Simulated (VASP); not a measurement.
# ZnCo3 (Fm-3m) in VASP: a series of runs

The runs below take ZnCo3 through single point, with PBEsol.

All numbers are computed with VASP 6.6.1; they aren't measurements. Logs are shortened: lines on timing, memory, paths and dates and some standing lists are left out, and cuts for length are marked.

## (1) The cell of the first run

The structure is cubic, space group Fm-3m (No. 225). The conventional cell has a = 5.873 Å, b = 5.873 Å, c = 5.873 Å, α = 90.00°, β = 90.00°, γ = 90.00°. Zn (site symmetry m-3m) has 14 Co at 2.54 to 2.94 Å within 3.4 Å. Co (site symmetry -43m) has 4 Zn at 2.54 Å and 10 Co at 2.54 to 2.94 Å within 3.4 Å. Co (site symmetry m-3m) has 8 Co at 2.54 Å and 6 Zn at 2.94 Å within 3.4 Å.

## (2) Single point, PBEsol

Input file INCAR:

```
PREC = Accurate
ENCUT = 520
EDIFF = 1E-7
ISMEAR = 0
SIGMA = 0.1
LREAL = False
LASPH = True
NELM = 100
ALGO = Fast
ISIF = 2
LWAVE = False
LCHARG = False
GGA = PS
NBANDS = 28
```

Input file KPOINTS:

```
Automatic mesh
0
Gamma
  12 12 12
```

Input file POSCAR:

```
ZnCo3
1.0
    0.0000000000      2.9364539526      2.9364539526
    2.9364539526      0.0000000000      2.9364539526
    2.9364539526      2.9364539526      0.0000000000
Zn Co
1 3
Direct
    0.0000000000      0.0000000000      0.0000000000
    0.2500000000      0.2500000000      0.2500000000
    0.7500000000      0.7500000000      0.7500000000
    0.5000000000      0.5000000000      0.5000000000
```

Potentials or basis: VASP PAW PBE potentials, release 64 (Zn, Co).

Launch:

```console
$ cat potpaw_PBE.64/Zn/POTCAR potpaw_PBE.64/Co/POTCAR > POTCAR
$ mpirun -np 1 vasp_std > vasp.out
```

OUTCAR:

```text
PREC = Accurate
   ENCUT = 520
   EDIFF = 1E-7
   ISMEAR = 0
   LREAL = False
   LASPH = True
   NELM = 100
   ISIF = 2
   GGA = PS

 ion  position               nearest neighbor table
   1  0.000  0.000  0.000-   3 2.54   2 2.54   3 2.54   2 2.54   3 2.54   3 2.54   2 2.54   2 2.54
                             4 2.94   4 2.94   4 2.94   4 2.94   4 2.94   4 2.94
   2  0.250  0.250  0.250-   1 2.54   4 2.54   1 2.54   1 2.54   4 2.54   1 2.54   4 2.54   4 2.54
                             3 2.94   3 2.94   3 2.94   3 2.94   3 2.94   3 2.94
   3  0.750  0.750  0.750-   4 2.54   1 2.54   4 2.54   1 2.54   4 2.54   4 2.54   1 2.54   1 2.54
                             2 2.94   2 2.94   2 2.94   2 2.94   2 2.94   2 2.94
   4  0.500  0.500  0.500-   2 2.54   3 2.54   2 2.54   2 2.54   3 2.54   2 2.54   3 2.54   3 2.54
                             1 2.94   1 2.94   1 2.94   1 2.94   1 2.94   1 2.94

  LATTYP: Found a face centered cubic cell.
 ALAT       =     5.8729079052

  Lattice vectors:

 A1 = (   0.0000000000,   2.9364539526,   2.9364539526)
 A2 = (   2.9364539526,   0.0000000000,   2.9364539526)
 A3 = (   2.9364539526,   2.9364539526,   0.0000000000)

Analysis of symmetry for initial positions (statically):
=====================================================================
 Subroutine PRICEL returns:
 Original cell was already a primitive cell.

 Routine SETGRP: Setting up the symmetry group for a
 face centered cubic supercell.

 Subroutine GETGRP returns: Found 48 space group operations
 (whereof 48 operations were pure point group operations)
 out of a pool of 48 trial point group operations.

The static configuration has the point symmetry O_h .

Analysis of symmetry for dynamics (positions and initial velocities):
=====================================================================
 Subroutine PRICEL returns:
 Original cell was already a primitive cell.

 Routine SETGRP: Setting up the symmetry group for a
 face centered cubic supercell.

 Subroutine GETGRP returns: Found 48 space group operations
 (whereof 48 operations were pure point group operations)
 out of a pool of 48 trial point group operations.

The dynamic configuration has the point symmetry O_h .

 Subroutine INISYM returns: Found 48 space group operations
 (whereof 48 operations are pure point group operations),
 and found     1 'primitive' translations

----------------------------------------------------------------------------------------

                                     Primitive cell

  volume of cell :      50.6407

  direct lattice vectors                    reciprocal lattice vectors
     0.000000000  2.936453953  2.936453953    -0.170273401  0.170273401  0.170273401
     2.936453953  0.000000000  2.936453953     0.170273401 -0.170273401  0.170273401
     2.936453953  2.936453953  0.000000000     0.170273401  0.170273401 -0.170273401

  length of vectors
     4.152773005  4.152773005  4.152773005     0.294922181  0.294922181  0.294922181

  position of ions in fractional coordinates (direct lattice)
     0.000000000  0.000000000  0.000000000
     0.250000000  0.250000000  0.250000000
     0.750000000  0.750000000  0.750000000
     0.500000000  0.500000000  0.500000000

  ion indices of the primitive-cell ions
   primitive index   ion index
                 1           1
                 2           2
                 3           3
                 4           4

----------------------------------------------------------------------------------------

 KPOINTS: Automatic mesh

Automatic generation of k-mesh.
 Grid dimensions read from file:
 generate k-points for:   12   12   12

 Generating k-lattice:

  Cartesian coordinates                     Fractional coordinates (reciprocal lattice)
    -0.014189450  0.014189450  0.014189450     0.083333333  0.000000000  0.000000000
     0.014189450 -0.014189450  0.014189450     0.000000000  0.083333333  0.000000000
     0.014189450  0.014189450 -0.014189450     0.000000000  0.000000000  0.083333333

  Length of vectors
     0.024576848  0.024576848  0.024576848

  Shift w.r.t. Gamma in fractional coordinates (k-lattice)
     0.000000000  0.000000000  0.000000000

 Subroutine IBZKPT returns following result:
 ===========================================

 Found     72 irreducible k-points:

 Following reciprocal coordinates:
            Coordinates               Weight
  0.000000  0.000000  0.000000      1.000000
  0.083333  0.000000  0.000000      8.000000
  0.166667  0.000000  0.000000      8.000000
  0.250000  0.000000  0.000000      8.000000
  0.333333  0.000000  0.000000      8.000000
  0.416667  0.000000  0.000000      8.000000
[... 16 lines left out ...]
  0.500000  0.166667  0.000000     24.000000
 -0.416667  0.166667  0.000000     24.000000
 [... further k-points ...]
   k-points           NKPTS =     72   k-points in BZ     NKDIM =     72   number of bands    NBANDS=     28
   number of dos      NEDOS =    301   number of ions     NIONS =      4
   total plane-waves  NPLWV =  32768
   dimension x,y,z NGX =    32 NGY =   32 NGZ =   32
   dimension x,y,z NGXF=    64 NGYF=   64 NGZF=   64
   ions per type =               1   3
   NGX,Y,Z   is equivalent  to a cutoff of  12.81, 12.81, 12.81 a.u.
   NGXF,Y,Z  is equivalent  to a cutoff of  25.62, 25.62, 25.62 a.u.
 SYSTEM =  unknown system
   PREC   = accura    normal or accurate (medium, high low for compatibility)
   ISTART =      0    job   : 0-new  1-cont  2-samecut
   ICHARG =      2    charge: 1-file 2-atom 10-const
   ISPIN  =      1    spin polarized calculation?
   LNONCOLLINEAR =      F non collinear calculations
   LSORBIT =      F    spin-orbit coupling
   LASPH  =      T    aspherical Exc in radial PAW
   ENCUT  =  520.0 eV  38.22 Ry    6.18 a.u.   7.72  7.72  7.72*2*pi/ulx,y,z
   NELM   =    100;   NELMIN=  2; NELMDL= -5     # of ELM steps
   EDIFF  = 0.1E-06   stopping-criterion for ELM
   LREAL  =      F    real-space projection
   EDIFFG = 0.1E-05   stopping-criterion for IOM
   NSW    =      0    number of steps for IOM
   IBRION =     -1    ionic relax: 0-MD 1-quasi-New 2-CG
   NFREE  =      0    steps in history (QN), initial steepest desc. (CG)
   ISIF   =      2    stress and relaxation
   ISYM   =      2    0-nonsym 1-usesym 2-fastsym
   POTIM  = 0.5000    time-step for ionic-motion
   TEBEG  =    0.0;   TEEND  =   0.0 temperature during run
   PSTRESS=    0.0 pullay stress
   NELECT =      39.0000    total number of electrons
   NUPDOWN=      -1.0000    fix difference up-down
   EMIN   =  10.00;   EMAX   =-10.00  energy-range for DOS
   EFERMI =   0.00;   METHOD = LEGACY
   ISMEAR =     0;   SIGMA  =   0.10  broadening in eV -4-tet -1-fermi 0-gaus
   EFERMI_NEDOS =   21; number of points for ismear=-14 and -15
   IALGO  =     68    algorithm
   IMIX   =      4    mixing-type and parameters
     AMIX     =   0.40;   BMIX     =  1.00
     AMIX_MAG =   1.60;   BMIX_MAG =  1.00
  volume/ion in A,a.u.               =      12.66        85.44
  Fermi-wavevector in a.u.,A,eV,Ry     =   1.500594  2.835711 30.637354  2.251782
  Thomas-Fermi vector in A             =   2.612074
   LORBIT       =      0    0 simple, 1 ext, 2 COOP (PROOUT), +10 PAW based schemes
   GGA     = PS    functional components
   LHFCALC =     F    Hartree Fock is set to
   AEXX    =    0.0000 exact exchange contribution
   IVDW    =     0    specifies the selected vdW correction
   LEPSILON=     F    determine dielectric tensor
   LRPA    =     F    only Hartree local field effects (RPA)
 non-spin polarized calculation
 RMM-DIIS sequential band-by-band and
 Gauss-broadening in eV      SIGMA  =   0.10
  energy-cutoff  :      520.00
  volume of cell :       50.64
 maximum number of plane-waves:      1381
   NGX = 15   NGY = 15   NGZ = 15

 number of electron      38.9999974 magnetization

 Free energy of the ion-electron system (eV)
  ---------------------------------------------------
  ext. energy  EPLUGINS =         0.00000000
  ---------------------------------------------------
  free energy    TOTEN  =       -23.10647806 eV

  energy without entropy =      -23.02000623  energy(sigma->0) =      -23.06324214

 E-fermi :   6.6399     XC(G=0): -12.6905

 val. band max:        6.6398693827   @ k =   0.5000   0.0000   0.0000
 cond. band min:       6.6420258956   @ k =   0.3333   0.0833   0.0000
 fundamental gap:      0.0021565129
 Fermi energy:         6.6399356680

 k-point     1 :       0.0000    0.0000    0.0000
  band No.  band energies     occupation
      1      -2.0119      2.00000
      2       0.0058      2.00000
      3       0.0058      2.00000
      4       0.0058      2.00000
      5       0.0344      2.00000
      6       0.0344      2.00000
[... 20 lines left out ...]
     27      13.4777      0.00000
     28      13.4777      0.00000

 k-point     2 :       0.0833    0.0000    0.0000
  band No.  band energies     occupation
      1      -1.9160      2.00000
      2       0.0031      2.00000
      3       0.0087      2.00000
      4       0.0087      2.00000
      5       0.0398      2.00000
      6       0.0398      2.00000
[... 20 lines left out ...]
     27      14.0305      0.00000
     28      14.5336      0.00000

 k-point     3 :       0.1667    0.0000    0.0000
  band No.  band energies     occupation
      1      -1.6324      2.00000
      2      -0.0015      2.00000
      3       0.0145      2.00000
      4       0.0145      2.00000
      5       0.0569      2.00000
      6       0.0569      2.00000
[... 20 lines left out ...]
     27      14.0402      0.00000
     28      14.8306      0.00000

 k-point     4 :       0.2500    0.0000    0.0000
  band No.  band energies     occupation
      1      -1.1774      2.00000
      2       0.0043      2.00000
      3       0.0202      2.00000
      4       0.0202      2.00000
      5       0.0828      2.00000
      6       0.0828      2.00000
[... 578 lines left out ...]
     27      15.1877      0.00000
     28      15.3123      0.00000

 k-point    23 :       0.5000    0.1667    0.0000
  band No.  band energies     occupation
      1      -0.1297      2.00000
      2       0.0047      2.00000
      3       0.0444      2.00000
      4       0.0514      2.00000
      5       0.1456      2.00000
      6       0.9173      2.00000
[... 20 lines left out ...]
     27      15.0394      0.00000
     28      16.7319      0.00000

 k-point    24 :      -0.4167    0.1667    0.0000
  band No.  band energies     occupation
      1      -0.1243      2.00000
      2       0.0069      2.00000
      3       0.0491      2.00000
      4       0.0604      2.00000
      5       0.1382      2.00000
      6       1.1270      2.00000
[... 20 lines left out ...]
     27      14.9125      0.00000
     28      16.8865      0.00000

 [... further k-points ...]

------------------------ aborting loop because EDIFF is reached ----------------------------------------

  FORCE on cell =-STRESS in cart. coord.  units (eV):
  Direction    XX          YY          ZZ          XY          YZ          ZX
  --------------------------------------------------------------------------------------
  -------------------------------------------------------------------------------------
  Total       -8.0592858     -8.0592858     -8.0592858      0.0000000     -0.0000000     -0.0000000
  in kB     -254.9808462   -254.9808462   -254.9808462      0.0000000     -0.0000000     -0.0000000
  external PRESSURE =    -254.9808462 kB  Pullay stress =       0.0000000 kB

 VOLUME and BASIS-vectors are now :
 -----------------------------------------------------------------------------
  energy-cutoff  :      520.00
  volume of cell :       50.64
      direct lattice vectors                 reciprocal lattice vectors
     0.000000000  2.936453953  2.936453953    -0.170273401  0.170273401  0.170273401
     2.936453953  0.000000000  2.936453953     0.170273401 -0.170273401  0.170273401
     2.936453953  2.936453953  0.000000000     0.170273401  0.170273401 -0.170273401

 POSITION                                       TOTAL-FORCE (eV/Angst)
 -----------------------------------------------------------------------------------
      0.00000      0.00000      0.00000         0.000000      0.000000      0.000000
      1.46823      1.46823      1.46823         0.000000      0.000000      0.000000
      4.40468      4.40468      4.40468        -0.000000     -0.000000     -0.000000
      2.93645      2.93645      2.93645         0.000000      0.000000      0.000000
 -----------------------------------------------------------------------------------
    total drift:                                0.000000     -0.000000      0.000000

  FREE ENERGIE OF THE ION-ELECTRON SYSTEM (eV)
  ---------------------------------------------------
  free  energy   TOTEN  =       -23.1064780567 eV

  energy  without entropy=      -23.0200062252  energy(sigma->0) =      -23.06324214
```

It took 3.3 min on 1 thread of Oxide Virtual Turin-like, shared host; peak memory 0.21 GiB.

What came out:

* Free energy: -23.1065 eV
* Pressure: -25.5 GPa
* Band gap on the k mesh: zero (an odd number of electrons rules out a gap without spin polarisation)

Levels at points of the mesh, in eV from the Fermi level:
```tsv
k point	band 16	band 17	band 18	band 19	band 20	band 21	band 22	band 23
(0.00, 0.00, 0.00)	-0.08	-0.05	-0.05	-0.05	0.02	0.02	6.59	6.70
(0.50, 0.00, 0.00)	-0.83	-0.68	-0.16	-0.16	0.00	0.00	0.34	5.45
(0.50, 0.50, 0.00)	-0.41	-0.27	-0.19	-0.19	0.00	0.03	0.25	0.25
```

Caveat: the cell stands under tension; the PAW data sets were made with another functional, which shifts forces and pressure a little; the run has no spin polarisation. Spin polarisation is off, so any magnetic state and its effect on volume and gap are missing.

## (3) Single point, PBEsol

This run uses another cell than the first one, of 13.58 Å³/atom.

Input file INCAR:

```
SYSTEM = ZnCo3
PREC = Accurate
ENCUT = 520
EDIFF = 1E-6
ISMEAR = 0
SIGMA = 0.1
LREAL = .FALSE.
LASPH = .TRUE.
NELM = 100
ALGO = Normal
ISIF = 2
LWAVE = .FALSE.
LCHARG = .TRUE.
GGA = PS
LELF = .TRUE.
LVHAR = .TRUE.
NBANDS = 28
```

Input file KPOINTS:

```
Automatic mesh
0
G
  12 12 12
  0 0 0
```

Input file POSCAR:

```
ZnCo3
1.0
    0.0000000000      3.0059814922      3.0059814922
    3.0059814922      0.0000000000      3.0059814922
    3.0059814922      3.0059814922      0.0000000000
Zn Co
1 3
Direct
    0.0000000000      0.0000000000      0.0000000000
    0.2500000000      0.2500000000      0.2500000000
    0.7500000000      0.7500000000      0.7500000000
    0.5000000000      0.5000000000      0.5000000000
```

Potentials or basis: VASP PAW PBE potentials, release 64 (Zn, Co).

Launch:

```console
$ cat potpaw_PBE.64/Zn/POTCAR potpaw_PBE.64/Co/POTCAR > POTCAR
$ mpirun -np 1 vasp_std > vasp.out
```

Run time: 2.8 min. Hardware: 1 thread of Oxide Virtual Turin-like, shared host; peak memory 0.21 GiB.

It converged, with:

- Free energy: -22.4592 eV
- Pressure: -30.4 GPa
- Band gap on the k mesh: zero (an odd number of electrons rules out a gap without spin polarisation)

Levels at points of the mesh, in eV from the Fermi level:
| k point | band 17 | band 18 | band 19 | band 20 | band 21 | band 22 |
| --- | --- | --- | --- | --- | --- | --- |
| (0.00, 0.00, 0.00) | -0.05 | -0.05 | -0.05 | 0.02 | 0.02 | 5.99 |
| (0.50, 0.00, 0.00) | -0.63 | -0.14 | -0.14 | 0.00 | 0.00 | 0.31 |
| (0.50, 0.50, 0.00) | -0.24 | -0.09 | -0.09 | 0.00 | 0.02 | 0.22 |

Caveat: the cell stands under tension; the PAW data sets were made with another functional, which shifts forces and pressure a little; the run has no spin polarisation.

(Part 1 of 2 ends here.)
